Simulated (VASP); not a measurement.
Input of a VASP 6.6.1 run:

Contents of INCAR:

```
ALGO = Fast
EDIFF = 1E-7
ENCUT = 520
GGA = PE
ISIF = 2
ISMEAR = -1
LASPH = T
LCHARG = T
LELF = T
LREAL = F
LVHAR = T
LWAVE = F
NBANDS = 78
NELM = 100
PREC = Accurate
SIGMA = 0.1
```

File KPOINTS:

```
k-points
0
Gamma
  3 2 3
```

The input POSCAR:

```
Sc4Ga7
1.0
   -2.1021852500      3.3584190000      4.0185251300
    8.4087420000      0.0000000000     -0.0000005200
    2.1021852500      3.3584190000     -4.0185251300
Ga Sc
7 4
Direct
    0.2017885709      0.0499908713      0.8672468889
    0.7755956884      0.3835598318      0.1428162191
    0.3765680341      0.4007548656      0.7369195921
    0.2252463896      0.6121501468      0.8649180598
    0.6262118484      0.5975899759      0.2708435815
    0.7847214447      0.9540810733      0.1301090157
    0.4651779645      0.9761650986      0.5620949875
    0.8124499825      0.2971959320      0.7006706257
    0.2082867131      0.2473500238      0.2940895538
    0.8010768322      0.7551234047      0.7025789058
    0.1910828407      0.7008074152      0.3071840521
```

Potentials or basis: VASP PAW PBE potentials, release 64 (Ga_d, Sc_sv).

The run is started by

```bash
$ cat potpaw_PBE.64/Ga_d/POTCAR potpaw_PBE.64/Sc_sv/POTCAR > POTCAR
$ mpirun -np 1 vasp_std > vasp.out
```

Problem. Estimate the pressure.

Solution. -4.4 GPa.

Problem. Estimate the band gap on the k mesh.

Solution. None (metal or under the smearing width).

Problem. Predict the largest force.

Solution. 0.214 eV/Å.

Stress tensor (GPa, compression positive):
```
-3.31  0.24 -0.30
 0.24 -3.72  0.25
-0.30  0.25 -6.18
```

Caveat: the k mesh is coarse (spacing up to 0.42 Å⁻¹), so the values aren't converged.

The PBE single point behind this (11 atoms in its input) took 3.6 min (wall time) on one MPI rank of Intel Xeon 6975P-C (Granite Rapids). The host was shared with other jobs.
